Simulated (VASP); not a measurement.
# NbRu (P4/mmm) in VASP: single point with r2SCAN

Aim: the single point of NbRu with r2SCAN.

Everything below comes from runs of VASP 6.6.1. Logs are shortened: lines on timing, memory, paths and dates and some standing lists are left out, and cuts for length are marked.

**1. The cell of the first run**

Symmetry: P4/mmm, No. 123, tetragonal system. Conventional cell: a = 2.906 Å, b = 2.906 Å, c = 3.602 Å, α = 90.00°, β = 90.00°, γ = 90.00°. Nb (site symmetry 4/mmm) has 8 Ru at 2.73 Å and 6 Nb at 2.91 to 3.60 Å within 3.7 Å. Within 3.7 Å of Ru (site symmetry 4/mmm) lie 8 Nb at 2.73 Å and 6 Ru at 2.91 to 3.60 Å.

**2. Single point, r2SCAN**

Input file POSCAR:

```
NbRu
1.0
    2.9061879185      0.0000000000      0.0000000000
    0.0000000000      2.9061879185      0.0000000000
    0.0000000000      0.0000000000      3.6017355603
Nb Ru
1 1
Direct
    0.0000000000      0.0000000000      0.0000000000
    0.5000000000      0.5000000000      0.5000000000
```

Input file INCAR.step1:

```
SYSTEM = NbRu
PREC = Accurate ; ENCUT = 520
ISMEAR = 0 ; SIGMA = 0.15
LREAL = .FALSE. ; LASPH = .TRUE.
NELM = 80 ; NBANDS = 20
GGA = PE ; ALGO = Normal
EDIFF = 1E-4 ; LWAVE = .TRUE.
LCHARG = .FALSE.
```

Input file INCAR.step2:

```
SYSTEM = NbRu
PREC = Accurate ; ENCUT = 520
EDIFF = 1E-6 ; ISMEAR = 0
SIGMA = 0.15 ; LREAL = .FALSE.
LASPH = .TRUE. ; NELM = 80
ALGO = Normal ; ISIF = 2
LWAVE = .FALSE. ; LCHARG = .FALSE.
METAGGA = R2SCAN ; LMIXTAU = .TRUE.
NBANDS = 20 ; ISTART = 1
```

Input file KPOINTS:

```
Automatic mesh
0
G
  18 18 16
  0 0 0
```

Potentials or basis: VASP PAW PBE potentials, release 64 (Nb_sv, Ru_pv).

Launch:

```
$ cat potpaw_PBE.64/Nb_sv/POTCAR potpaw_PBE.64/Ru_pv/POTCAR > POTCAR
$ cp INCAR.step1 INCAR
$ mpirun -np 1 vasp_std > vasp.out
$ cp INCAR.step2 INCAR
$ mpirun -np 1 vasp_std > vasp.out
```

OUTCAR:

```text
SYSTEM = NbRu
   PREC = Accurate
   ENCUT = 520
   EDIFF = 1E-6
   ISMEAR = 0
   LREAL = .FALSE.
   LASPH = .TRUE.
   NELM = 80
   ISIF = 2
   METAGGA = R2SCAN
   ISTART = 1

 ion  position               nearest neighbor table
   1  0.000  0.000  0.000-   2 2.73   2 2.73   2 2.73   2 2.73   2 2.73   2 2.73   2 2.73   2 2.73

   2  0.500  0.500  0.500-   1 2.73   1 2.73   1 2.73   1 2.73   1 2.73   1 2.73   1 2.73   1 2.73

  LATTYP: Found a simple tetragonal cell.
 ALAT       =     2.9061879185
 C/A-ratio  =     1.2393333333

  Lattice vectors:

 A1 = (   2.9061879185,   0.0000000000,   0.0000000000)
 A2 = (   0.0000000000,   2.9061879185,   0.0000000000)
 A3 = (   0.0000000000,   0.0000000000,   3.6017355603)

Analysis of symmetry for initial positions (statically):
=====================================================================
 Subroutine PRICEL returns:
 Original cell was already a primitive cell.

 Routine SETGRP: Setting up the symmetry group for a
 simple tetragonal supercell.

 Subroutine GETGRP returns: Found 16 space group operations
 (whereof 16 operations were pure point group operations)
 out of a pool of 16 trial point group operations.

The static configuration has the point symmetry D_4h.

Analysis of symmetry for dynamics (positions and initial velocities):
=====================================================================
 Subroutine PRICEL returns:
 Original cell was already a primitive cell.

 Routine SETGRP: Setting up the symmetry group for a
 simple tetragonal supercell.

 Subroutine GETGRP returns: Found 16 space group operations
 (whereof 16 operations were pure point group operations)
 out of a pool of 16 trial point group operations.

The dynamic configuration has the point symmetry D_4h.

 Subroutine INISYM returns: Found 16 space group operations
 (whereof 16 operations are pure point group operations),
 and found     1 'primitive' translations

----------------------------------------------------------------------------------------

                                     Primitive cell

  volume of cell :      30.4200

  direct lattice vectors                    reciprocal lattice vectors
     2.906187919  0.000000000  0.000000000     0.344093372  0.000000000  0.000000000
     0.000000000  2.906187919  0.000000000     0.000000000  0.344093372  0.000000000
     0.000000000  0.000000000  3.601735560     0.000000000  0.000000000  0.277643926

  length of vectors
     2.906187919  2.906187919  3.601735560     0.344093372  0.344093372  0.277643926

  position of ions in fractional coordinates (direct lattice)
[... 79 lines left out ...]
   EDIFF  = 0.1E-05   stopping-criterion for ELM
   LREAL  =      F    real-space projection
   EDIFFG = 0.1E-04   stopping-criterion for IOM
   NSW    =      0    number of steps for IOM
   IBRION =     -1    ionic relax: 0-MD 1-quasi-New 2-CG
   NFREE  =      0    steps in history (QN), initial steepest desc. (CG)
   ISIF   =      2    stress and relaxation
   ISYM   =      2    0-nonsym 1-usesym 2-fastsym
   POTIM  = 0.5000    time-step for ionic-motion
   TEBEG  =    0.0;   TEEND  =   0.0 temperature during run
   PSTRESS=    0.0 pullay stress
   NELECT =      27.0000    total number of electrons
   NUPDOWN=      -1.0000    fix difference up-down
   EMIN   =  10.00;   EMAX   =-10.00  energy-range for DOS
   EFERMI =   0.00;   METHOD = LEGACY
   ISMEAR =     0;   SIGMA  =   0.15  broadening in eV -4-tet -1-fermi 0-gaus
   EFERMI_NEDOS =   21; number of points for ismear=-14 and -15
   IALGO  =     38    algorithm
   IMIX   =      4    mixing-type and parameters
     AMIX     =   0.40;   BMIX     =  1.00
     AMIX_MAG =   1.60;   BMIX_MAG =  1.00
  volume/ion in A,a.u.               =      15.21       102.64
  Fermi-wavevector in a.u.,A,eV,Ry     =   1.573293  2.973093 33.677844  2.475252
  Thomas-Fermi vector in A             =   2.674599
   LORBIT       =      0    0 simple, 1 ext, 2 COOP (PROOUT), +10 PAW based schemes
   METAGGA = R2SCAN    functional components
   LHFCALC =     F    Hartree Fock is set to
   AEXX    =    0.0000 exact exchange contribution
   IVDW    =     0    specifies the selected vdW correction
   LEPSILON=     F    determine dielectric tensor
   LRPA    =     F    only Hartree local field effects (RPA)
 non-spin polarized calculation
 Gauss-broadening in eV      SIGMA  =   0.15
  energy-cutoff  :      520.00
  volume of cell :       30.42
 maximum number of plane-waves:       838
 NGX is ok and might be reduce to    24
   NGX = 11   NGY = 11   NGZ = 13

 number of electron      27.0000002 magnetization

 Free energy of the ion-electron system (eV)
  ---------------------------------------------------
  ext. energy  EPLUGINS =         0.00000000
  ---------------------------------------------------
  free energy    TOTEN  =       -50.61326971 eV

  energy without entropy =      -50.58522492  energy(sigma->0) =      -50.59924731

 E-fermi :  12.6294     XC(G=0): -14.6350

 val. band max:       12.6286213036   @ k =   0.3333   0.1111   0.3125
 cond. band min:      12.6299809787   @ k =   0.3333   0.0556   0.1875
 fundamental gap:      0.0013596751
 Fermi energy:        12.6294241203

 k-point     1 :       0.0000    0.0000    0.0000
  band No.  band energies     occupation
      1     -44.2205      2.00000
      2     -31.2892      2.00000
      3     -31.0540      2.00000
      4     -31.0540      2.00000
      5     -19.4884      2.00000
      6     -19.1397      2.00000
[... 541 lines left out ...]
     19      20.5149      0.00000
     20      21.9139      0.00000

 [... further k-points ...]

------------------------ aborting loop because EDIFF is reached ----------------------------------------

  FORCE on cell =-STRESS in cart. coord.  units (eV):
  Direction    XX          YY          ZZ          XY          YZ          ZX
  --------------------------------------------------------------------------------------
  -------------------------------------------------------------------------------------
  Total        2.7988407      2.7988407      0.0674995      0.0000000     -0.0000000     -0.0000000
  in kB      147.4108846    147.4108846      3.5551016      0.0000000     -0.0000000     -0.0000000
  external PRESSURE =      99.4589570 kB  Pullay stress =       0.0000000 kB

 VOLUME and BASIS-vectors are now :
 -----------------------------------------------------------------------------
  energy-cutoff  :      520.00
  volume of cell :       30.42
      direct lattice vectors                 reciprocal lattice vectors
     2.906187919  0.000000000  0.000000000     0.344093372  0.000000000  0.000000000
     0.000000000  2.906187919  0.000000000     0.000000000  0.344093372  0.000000000
     0.000000000  0.000000000  3.601735560     0.000000000  0.000000000  0.277643926

 POSITION                                       TOTAL-FORCE (eV/Angst)
 -----------------------------------------------------------------------------------
      0.00000      0.00000      0.00000         0.000000      0.000000      0.000000
      1.45309      1.45309      1.80087         0.000000      0.000000      0.000000
 -----------------------------------------------------------------------------------
    total drift:                                0.000000      0.000000     -0.000000

  FREE ENERGIE OF THE ION-ELECTRON SYSTEM (eV)
  ---------------------------------------------------
  free  energy   TOTEN  =       -50.6132697064 eV

  energy  without entropy=      -50.5852249179  energy(sigma->0) =      -50.59924731
```

OUTCAR.step1:

```text
SYSTEM = NbRu
   PREC = Accurate
   ENCUT = 520
   ISMEAR = 0
   LREAL = .FALSE.
   LASPH = .TRUE.
[... 776 lines left out ...]
      0.00000      0.00000      0.00000         0.000000      0.000000      0.000000
      1.45309      1.45309      1.80087         0.000000      0.000000      0.000000
 -----------------------------------------------------------------------------------
    total drift:                                0.000000      0.000000     -0.000000

  FREE ENERGIE OF THE ION-ELECTRON SYSTEM (eV)
  ---------------------------------------------------
  free  energy   TOTEN  =       -19.7109265293 eV

  energy  without entropy=      -19.6808981487  energy(sigma->0) =      -19.69591234
```

Wall time 14 min (1 thread of Oxide Virtual Turin-like, shared host); peak memory 0.37 GiB.

Results:

| Item | Value |
| --- | --- |
| Free energy | -50.6133 eV |
| Pressure | 9.9 GPa |
| Band gap on the k mesh | zero (an odd number of electrons rules out a gap without spin polarisation) |

Levels at points of the mesh, in eV from the Fermi level:
```
           k point  band 9  band 10  band 11  band 12  band 13  band 14  band 15  band 16  band 17  band 18
(0.00, 0.00, 0.00)   -5.85    -5.37    -2.07    -2.07    -0.36    -0.10     2.25     4.47     4.63     4.63
(0.50, 0.00, 0.00)   -3.33    -3.15    -2.67    -1.71    -1.40    -1.30    -0.72     0.95     2.55     3.36
(0.50, 0.50, 0.00)   -5.62    -4.97    -4.97     1.54     2.33     3.13     3.13     4.15     4.77     4.77
(0.00, 0.00, 0.50)   -4.51    -3.81    -2.68    -1.09    -1.09    -0.31     0.08     1.51     1.51     2.38
(0.50, 0.00, 0.50)   -5.37    -2.69    -2.63    -1.33     0.34     1.30     1.57     1.78     4.13     4.50
(0.50, 0.50, 0.50)   -3.53    -2.96    -2.96    -2.20    -2.20    -0.22     1.56     3.28     5.57     9.27
```

Caveat: the stress differs along the axes, from 0 to 15 GPa; the PAW data sets were made with another functional, which shifts forces and pressure a little.
